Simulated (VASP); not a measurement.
# KMgH3 (Pm-3m) in VASP: a series of runs

Runs on KMgH3. Level: r2SCAN. Tasks: single point.

Everything below comes from runs of VASP 6.6.1. Logs are shortened: lines on timing, memory, paths and dates and some standing lists are left out, and cuts for length are marked.

### Step 1. The cell of the first run

It takes space group Pm-3m (No. 221, cubic). The conventional cell has a = 3.911 Å, b = 3.911 Å, c = 3.911 Å, α = 90.00°, β = 90.00°, γ = 90.00°. Within 3.6 Å of K (site symmetry m-3m) lie 12 H at 2.77 Å and 8 Mg at 3.39 Å. Mg (site symmetry m-3m) has 6 H at 1.96 Å within 2.6 Å. H (site symmetry 4/mmm) has 2 Mg at 1.96 Å within 2.6 Å.

### Step 2. Single point, r2SCAN (volume scaled by 0.94)

POSCAR

```
KMgH3
1.0
    3.9105027313      0.0000000000      0.0000000000
    0.0000000000      3.9105027313      0.0000000000
    0.0000000000      0.0000000000      3.9105027313
K Mg H
1 1 3
Direct
    0.0000000000      0.0000000000      0.0000000000
    0.5000000000      0.5000000000      0.5000000000
    0.0000000000      0.5000000000      0.5000000000
    0.5000000000      0.0000000000      0.5000000000
    0.5000000000      0.5000000000      0.0000000000
```

INCAR.step1

```
ALGO = Normal ; EDIFF = 1E-4
ENCUT = 520 ; GGA = PE
ISMEAR = 0 ; LASPH = T
LCHARG = F ; LREAL = F
LWAVE = T ; NBANDS = 15
NELM = 60 ; PREC = Accurate
SIGMA = 0.02
```

INCAR.step2

```
ALGO = Normal ; EDIFF = 1E-6
ENCUT = 520 ; ISIF = 2
ISMEAR = 0 ; ISTART = 1
LASPH = T ; LCHARG = F
LMIXTAU = T ; LREAL = F
LWAVE = F ; METAGGA = R2SCAN
NBANDS = 15 ; NELM = 60
PREC = Accurate ; SIGMA = 0.02
```

KPOINTS

```
k-points
0
Gamma
  6 6 6
```

Potentials or basis: VASP PAW PBE potentials, release 64 (K_sv, Mg, H).

Run with:

```sh
cat potpaw_PBE.64/K_sv/POTCAR potpaw_PBE.64/Mg/POTCAR potpaw_PBE.64/H/POTCAR > POTCAR
cp INCAR.step1 INCAR
mpirun -np 1 vasp_std > vasp.out
cp INCAR.step2 INCAR
mpirun -np 1 vasp_std > vasp.out
```

OUTCAR:

```text
EDIFF = 1E-6
   ENCUT = 520
   ISIF = 2
   ISMEAR = 0
   ISTART = 1
   LASPH = T
   LREAL = F
   METAGGA = R2SCAN
   NELM = 60
   PREC = Accurate

 ion  position               nearest neighbor table
   1  0.000  0.000  0.000-   2 3.39   2 3.39   2 3.39   2 3.39   2 3.39   2 3.39   2 3.39   2 3.39

   2  0.500  0.500  0.500-   3 1.96   4 1.96   5 1.96   5 1.96   4 1.96   3 1.96   1 3.39   1 3.39
                             1 3.39   1 3.39   1 3.39   1 3.39   1 3.39   1 3.39
   3  0.000  0.500  0.500-   2 1.96   2 1.96
   4  0.500  0.000  0.500-   2 1.96   2 1.96
   5  0.500  0.500  0.000-   2 1.96   2 1.96

  LATTYP: Found a simple cubic cell.
 ALAT       =     3.9105027313

  Lattice vectors:

 A1 = (   3.9105027313,   0.0000000000,   0.0000000000)
 A2 = (   0.0000000000,   3.9105027313,   0.0000000000)
 A3 = (   0.0000000000,   0.0000000000,   3.9105027313)

Analysis of symmetry for initial positions (statically):
=====================================================================
 Subroutine PRICEL returns:
 Original cell was already a primitive cell.

 Routine SETGRP: Setting up the symmetry group for a
 simple cubic supercell.

 Subroutine GETGRP returns: Found 48 space group operations
 (whereof 48 operations were pure point group operations)
 out of a pool of 48 trial point group operations.

The static configuration has the point symmetry O_h .

Analysis of symmetry for dynamics (positions and initial velocities):
=====================================================================
 Subroutine PRICEL returns:
 Original cell was already a primitive cell.

 Routine SETGRP: Setting up the symmetry group for a
 simple cubic supercell.

 Subroutine GETGRP returns: Found 48 space group operations
 (whereof 48 operations were pure point group operations)
 out of a pool of 48 trial point group operations.

The dynamic configuration has the point symmetry O_h .

 Subroutine INISYM returns: Found 48 space group operations
 (whereof 48 operations are pure point group operations),
 and found     1 'primitive' translations

----------------------------------------------------------------------------------------

                                     Primitive cell

  volume of cell :      59.7995

  direct lattice vectors                    reciprocal lattice vectors
     3.910502731  0.000000000  0.000000000     0.255721596  0.000000000  0.000000000
     0.000000000  3.910502731  0.000000000     0.000000000  0.255721596  0.000000000
     0.000000000  0.000000000  3.910502731     0.000000000  0.000000000  0.255721596

  length of vectors
     3.910502731  3.910502731  3.910502731     0.255721596  0.255721596  0.255721596

  position of ions in fractional coordinates (direct lattice)
     0.000000000  0.000000000  0.000000000
     0.500000000  0.500000000  0.500000000
     0.000000000  0.500000000  0.500000000
     0.500000000  0.000000000  0.500000000
     0.500000000  0.500000000  0.000000000

  ion indices of the primitive-cell ions
   primitive index   ion index
                 1           1
                 2           2
                 3           3
                 4           4
                 5           5

----------------------------------------------------------------------------------------

 KPOINTS: k-points

Automatic generation of k-mesh.
 Grid dimensions read from file:
 generate k-points for:    6    6    6

 Generating k-lattice:

  Cartesian coordinates                     Fractional coordinates (reciprocal lattice)
     0.042620266  0.000000000  0.000000000     0.166666667  0.000000000  0.000000000
     0.000000000  0.042620266  0.000000000     0.000000000  0.166666667  0.000000000
     0.000000000  0.000000000  0.042620266     0.000000000  0.000000000  0.166666667

  Length of vectors
     0.042620266  0.042620266  0.042620266

  Shift w.r.t. Gamma in fractional coordinates (k-lattice)
     0.000000000  0.000000000  0.000000000

 Subroutine IBZKPT returns following result:
 ===========================================

 Found     20 irreducible k-points:

 Following reciprocal coordinates:
            Coordinates               Weight
  0.000000  0.000000  0.000000      1.000000
  0.166667  0.000000  0.000000      6.000000
  0.333333  0.000000  0.000000      6.000000
  0.500000  0.000000  0.000000      3.000000
  0.166667  0.166667  0.000000     12.000000
  0.333333  0.166667  0.000000     24.000000
[... 12 lines left out ...]
  0.500000  0.500000  0.333333      6.000000
  0.500000  0.500000  0.500000      1.000000
   k-points           NKPTS =     20   k-points in BZ     NKDIM =     20   number of bands    NBANDS=     15
   number of dos      NEDOS =    301   number of ions     NIONS =      5
   total plane-waves  NPLWV =  27000
   dimension x,y,z NGX =    30 NGY =   30 NGZ =   30
   dimension x,y,z NGXF=    60 NGYF=   60 NGZF=   60
   ions per type =               1   1   3
   NGX,Y,Z   is equivalent  to a cutoff of  12.75, 12.75, 12.75 a.u.
   NGXF,Y,Z  is equivalent  to a cutoff of  25.51, 25.51, 25.51 a.u.
 SYSTEM =  unknown system
   PREC   = accura    normal or accurate (medium, high low for compatibility)
   ISTART =      1    job   : 0-new  1-cont  2-samecut
   ICHARG =      0    charge: 1-file 2-atom 10-const
   ISPIN  =      1    spin polarized calculation?
   LNONCOLLINEAR =      F non collinear calculations
   LSORBIT =      F    spin-orbit coupling
   LASPH  =      T    aspherical Exc in radial PAW
   ENCUT  =  520.0 eV  38.22 Ry    6.18 a.u.   7.27  7.27  7.27*2*pi/ulx,y,z
   NELM   =     60;   NELMIN=  2; NELMDL=  0     # of ELM steps
   EDIFF  = 0.1E-05   stopping-criterion for ELM
   LREAL  =      F    real-space projection
   EDIFFG = 0.1E-04   stopping-criterion for IOM
   NSW    =      0    number of steps for IOM
   IBRION =     -1    ionic relax: 0-MD 1-quasi-New 2-CG
   NFREE  =      0    steps in history (QN), initial steepest desc. (CG)
   ISIF   =      2    stress and relaxation
   ISYM   =      2    0-nonsym 1-usesym 2-fastsym
   POTIM  = 0.5000    time-step for ionic-motion
   TEBEG  =    0.0;   TEEND  =   0.0 temperature during run
   PSTRESS=    0.0 pullay stress
   NELECT =      14.0000    total number of electrons
   NUPDOWN=      -1.0000    fix difference up-down
   EMIN   =  10.00;   EMAX   =-10.00  energy-range for DOS
   EFERMI =   0.00;   METHOD = LEGACY
   ISMEAR =     0;   SIGMA  =   0.02  broadening in eV -4-tet -1-fermi 0-gaus
   EFERMI_NEDOS =   21; number of points for ismear=-14 and -15
   IALGO  =     38    algorithm
   IMIX   =      4    mixing-type and parameters
     AMIX     =   0.40;   BMIX     =  1.00
     AMIX_MAG =   1.60;   BMIX_MAG =  1.00
  volume/ion in A,a.u.               =      11.96        80.71
  Fermi-wavevector in a.u.,A,eV,Ry     =   1.008985  1.906706 13.851434  1.018052
  Thomas-Fermi vector in A             =   2.141886
   LORBIT       =      0    0 simple, 1 ext, 2 COOP (PROOUT), +10 PAW based schemes
   METAGGA = R2SCAN    functional components
   LHFCALC =     F    Hartree Fock is set to
   AEXX    =    0.0000 exact exchange contribution
   IVDW    =     0    specifies the selected vdW correction
   LEPSILON=     F    determine dielectric tensor
   LRPA    =     F    only Hartree local field effects (RPA)
 non-spin polarized calculation
 Gauss-broadening in eV      SIGMA  =   0.02
  energy-cutoff  :      520.00
  volume of cell :       59.80
 maximum number of plane-waves:      1640
 NGX is ok and might be reduce to    30
   NGX = 15   NGY = 15   NGZ = 15

 number of electron      13.9999999 magnetization

 Free energy of the ion-electron system (eV)
  ---------------------------------------------------
  ext. energy  EPLUGINS =         0.00000000
  ---------------------------------------------------
  free energy    TOTEN  =       -22.29864182 eV

  energy without entropy =      -22.29864182  energy(sigma->0) =      -22.29864182

 E-fermi :  -0.0682     XC(G=0):  -9.0392

 val. band max:       -0.2235879443   @ k =   0.5000   0.0000   0.0000
 cond. band min:       3.1823296222   @ k =   0.5000   0.5000   0.5000
 fundamental gap:      3.4059175665
 Fermi energy:        -0.0681519392

 k-point     1 :       0.0000    0.0000    0.0000
  band No.  band energies     occupation
      1     -30.2400      2.00000
      2     -12.9230      2.00000
      3     -12.9230      2.00000
      4     -12.9230      2.00000
      5      -5.9767      2.00000
      6      -0.7168      2.00000
      7      -0.7168      2.00000
      8       6.6102      0.00000
      9       6.6102      0.00000
     10       6.6102      0.00000
     11       8.8440      0.00000
     12       8.8440      0.00000
     13       9.8992      0.00000
     14       9.8992      0.00000
     15       9.8992      0.00000

 k-point     2 :       0.1667    0.0000    0.0000
  band No.  band energies     occupation
      1     -30.2358      2.00000
      2     -13.0071      2.00000
      3     -12.9165      2.00000
      4     -12.9165      2.00000
      5      -5.6835      2.00000
      6      -1.1390      2.00000
      7      -0.6069      2.00000
      8       6.4514      0.00000
      9       6.4514      0.00000
     10       6.8133      0.00000
     11       8.0542      0.00000
     12       9.1553      0.00000
     13       9.9318      0.00000
     14       9.9318      0.00000
     15      10.0115      0.00000
[... 293 lines left out ...]
      3     -13.1090      2.00000
      4     -13.0382      2.00000
      5      -2.6671      2.00000
      6      -2.3741      2.00000
      7      -2.3741      2.00000
      8       3.8764      0.00000
      9       5.6591      0.00000
     10       6.5980      0.00000
     11       6.5980      0.00000
     12      11.1185      0.00000
     13      11.1570      0.00000
     14      11.1570      0.00000
     15      11.5233      0.00000

 k-point    20 :       0.5000    0.5000    0.5000
  band No.  band energies     occupation
      1     -30.1924      2.00000
      2     -13.0921      2.00000
      3     -13.0921      2.00000
      4     -13.0921      2.00000
      5      -2.4354      2.00000
      6      -2.4354      2.00000
      7      -2.4354      2.00000
      8       3.1823      0.00000
      9       6.4098      0.00000
     10       6.4098      0.00000
     11       6.4098      0.00000
     12      11.2336      0.00000
     13      11.2336      0.00000
     14      11.2336      0.00000
     15      11.5803      0.00000

------------------------ aborting loop because EDIFF is reached ----------------------------------------

  FORCE on cell =-STRESS in cart. coord.  units (eV):
  Direction    XX          YY          ZZ          XY          YZ          ZX
  --------------------------------------------------------------------------------------
  -------------------------------------------------------------------------------------
  Total        0.9003553      0.9003553      0.9003553      0.0000000      0.0000000     -0.0000000
  in kB       24.1227452     24.1227452     24.1227452      0.0000000      0.0000000     -0.0000000
  external PRESSURE =      24.1227452 kB  Pullay stress =       0.0000000 kB

 VOLUME and BASIS-vectors are now :
 -----------------------------------------------------------------------------
  energy-cutoff  :      520.00
  volume of cell :       59.80
      direct lattice vectors                 reciprocal lattice vectors
     3.910502731  0.000000000  0.000000000     0.255721596  0.000000000  0.000000000
     0.000000000  3.910502731  0.000000000     0.000000000  0.255721596  0.000000000
     0.000000000  0.000000000  3.910502731     0.000000000  0.000000000  0.255721596

 POSITION                                       TOTAL-FORCE (eV/Angst)
 -----------------------------------------------------------------------------------
      0.00000      0.00000      0.00000         0.000000      0.000000      0.000000
      1.95525      1.95525      1.95525         0.000000      0.000000      0.000000
      0.00000      1.95525      1.95525         0.000000      0.000000      0.000000
      1.95525      0.00000      1.95525         0.000000      0.000000      0.000000
      1.95525      1.95525      0.00000         0.000000      0.000000      0.000000
 -----------------------------------------------------------------------------------
    total drift:                                0.000000      0.000000     -0.000000

  FREE ENERGIE OF THE ION-ELECTRON SYSTEM (eV)
  ---------------------------------------------------
  free  energy   TOTEN  =       -22.2986418203 eV

  energy  without entropy=      -22.2986418203  energy(sigma->0) =      -22.29864182
```

Wall time 69 s (1 thread of Intel Xeon Platinum 8259CL at 2.50GHz (Skylake/Cascade Lake), shared host); peak memory 0.18 GiB.

What came out:

```yaml
Free_energy: -22.2986 eV
Pressure: 2.4 GPa
Band_gap_on_the_k_mesh: 3.41 eV, indirect (least direct gap 5.62 eV)
```

Caveat: the cell differs from its parent crystal (volume scaled by 0.94); the PAW data sets were made with another functional, which shifts forces and pressure a little. A k mesh can miss the band edges.

### Step 3. Single point, r2SCAN (volume scaled by 0.97)

Changes to POSCAR since step 2:

```diff
@@ -2,5 +2,5 @@
 1.0
-    3.9105027313      0.0000000000      0.0000000000
-    0.0000000000      3.9105027313      0.0000000000
-    0.0000000000      0.0000000000      3.9105027313
+    3.9516689431      0.0000000000      0.0000000000
+    0.0000000000      3.9516689431      0.0000000000
+    0.0000000000      0.0000000000      3.9516689431
 K Mg H
```

INCAR.step1

```
SYSTEM = KMgH3
PREC = Accurate ; ENCUT = 520
ISMEAR = 0 ; SIGMA = 0.02
LREAL = .FALSE. ; LASPH = .TRUE.
NELM = 60 ; NBANDS = 15
GGA = PE ; ALGO = Normal
EDIFF = 1E-4 ; LWAVE = .TRUE.
LCHARG = .FALSE.
```

INCAR.step2

```
SYSTEM = KMgH3
PREC = Accurate ; ENCUT = 520
EDIFF = 1E-7 ; ISMEAR = 0
SIGMA = 0.02 ; LREAL = .FALSE.
LASPH = .TRUE. ; NELM = 60
ALGO = Normal ; ISIF = 2
LWAVE = .FALSE. ; LCHARG = .FALSE.
METAGGA = R2SCAN ; LMIXTAU = .TRUE.
NBANDS = 15 ; ISTART = 1
```

KPOINTS

```
regular mesh
0
G
  6 6 6
  0 0 0
```

Potentials or basis: VASP PAW PBE potentials, release 64 (K_sv, Mg, H).

Run with:

```sh
cat potpaw_PBE.64/K_sv/POTCAR potpaw_PBE.64/Mg/POTCAR potpaw_PBE.64/H/POTCAR > POTCAR
cp INCAR.step1 INCAR
mpirun -np 1 vasp_std > vasp.out
cp INCAR.step2 INCAR
mpirun -np 1 vasp_std > vasp.out
```

Run time: 71 s. Hardware: 1 thread of Intel Xeon Platinum 8259CL at 2.50GHz (Skylake/Cascade Lake), shared host; peak memory 0.18 GiB.

Results (log left out):

| Property | Result |
| --- | --- |
| Free energy | -22.3203 eV |
| Pressure | 1.0 GPa |
| Band gap on the k mesh | 3.28 eV, indirect (least direct gap 5.44 eV) |

Levels at points of the mesh, in eV from the valence-band top:
```
           k point  band 3  band 4  band 5  band 6  band 7  band 8  band 9  band 10  band 11  band 12
(0.00, 0.00, 0.00)  -12.74  -12.74   -5.65   -0.47   -0.47    6.70    6.70     6.70     8.99     8.99
(0.50, 0.00, 0.00)  -12.71  -12.71   -3.87   -2.81    0.00    6.15    6.15     6.55     8.66    10.08
(0.50, 0.50, 0.00)  -12.95  -12.69   -2.93   -1.95   -1.95    4.32    7.25     7.69     7.69     9.06
(0.50, 0.50, 0.50)  -12.89  -12.89   -2.16   -2.16   -2.16    3.28    6.52     6.52     6.52    11.31
```

Caveat: the cell differs from its parent crystal (volume scaled by 0.97); the PAW data sets were made with another functional, which shifts forces and pressure a little.

### Step 4. Single point, r2SCAN

This run uses another cell than the first one, of 12.72 Å³/atom, 1.064 times its volume.

Changes to POSCAR since step 3:

```diff
@@ -2,5 +2,5 @@
 1.0
-    3.9516689431      0.0000000000      0.0000000000
-    0.0000000000      3.9516689431      0.0000000000
-    0.0000000000      0.0000000000      3.9516689431
+    3.9919948808      0.0000000000      0.0000000000
+    0.0000000000      3.9919948808      0.0000000000
+    0.0000000000      0.0000000000      3.9919948808
 K Mg H
```

INCAR.step1

```
SYSTEM = KMgH3
PREC = Accurate ; ENCUT = 520
ISMEAR = 0 ; SIGMA = 0.02
LREAL = .False. ; LASPH = .True.
NELM = 100 ; NBANDS = 15
GGA = PE ; ALGO = Normal
EDIFF = 1E-4 ; LWAVE = .True.
LCHARG = .False.
```

INCAR.step2

```
SYSTEM = KMgH3
PREC = Accurate ; ENCUT = 520
EDIFF = 1E-7 ; ISMEAR = 0
SIGMA = 0.02 ; LREAL = .False.
LASPH = .True. ; NELM = 100
ALGO = Normal ; ISIF = 2
LWAVE = .False. ; LCHARG = .True.
METAGGA = R2SCAN ; LMIXTAU = .True.
LELF = .True. ; LVHAR = .True.
NBANDS = 15 ; ISTART = 1
```

KPOINTS

```
regular mesh
0
Gamma
  6 6 6
  0 0 0
```

Run with:

```sh
cat potpaw_PBE.64/K_sv/POTCAR potpaw_PBE.64/Mg/POTCAR potpaw_PBE.64/H/POTCAR > POTCAR
cp INCAR.step1 INCAR
mpirun -np 1 vasp_std > vasp.out
cp INCAR.step2 INCAR
mpirun -np 1 vasp_std > vasp.out
```

Run time: 67 s. Hardware: 1 thread of Intel Xeon Platinum 8259CL at 2.50GHz (Skylake/Cascade Lake), shared host; peak memory 0.18 GiB.

The run converged. Its results:

| Item | Value |
| --- | --- |
| Free energy | -22.3265 eV |
| Pressure | -0.2 GPa |
| Band gap on the k mesh | 3.17 eV, indirect (least direct gap 5.27 eV) |

Levels at points of the mesh, in eV from the valence-band top:
| k point | band 3 | band 4 | band 5 | band 6 | band 7 | band 8 | band 9 | band 10 | band 11 | band 12 |
| --- | --- | --- | --- | --- | --- | --- | --- | --- | --- | --- |
| (0.00, 0.00, 0.00) | -12.78 | -12.78 | -5.54 | -0.45 | -0.45 | 6.58 | 6.58 | 6.58 | 8.91 | 8.91 |
| (0.50, 0.00, 0.00) | -12.75 | -12.75 | -3.83 | -2.75 | 0.00 | 6.10 | 6.10 | 6.54 | 8.48 | 9.83 |
| (0.50, 0.50, 0.00) | -12.97 | -12.73 | -2.87 | -1.93 | -1.93 | 4.29 | 7.07 | 7.66 | 7.66 | 8.88 |
| (0.50, 0.50, 0.50) | -12.92 | -12.92 | -2.11 | -2.11 | -2.11 | 3.17 | 6.42 | 6.42 | 6.42 | 11.17 |

Caveat: the PAW data sets were made with another functional, which shifts forces and pressure a little. A k mesh can miss the band edges.

### Step 5. Overview

```csv
cell,gap on the mesh (eV),pressure (GPa)
"a = 3.911 Å, 5 atoms",3.41,2.4
"a = 3.952 Å, 5 atoms",3.28,1.0
"a = 3.992 Å, 5 atoms",3.17,-0.2
```

Alike in all rows: task single point; level r2SCAN; potentials or basis VASP PAW PBE potentials, release 64 (K_sv, Mg, H); no spin polarisation; k mesh 6 × 6 × 6; cutoff (eV) 520; smearing gaussian 0.02 eV.

Caveats: the PAW data sets were made with another functional, which shifts forces and pressure a little.

Total energies depend on the potentials used, so only differences within one code and one set of settings carry meaning.
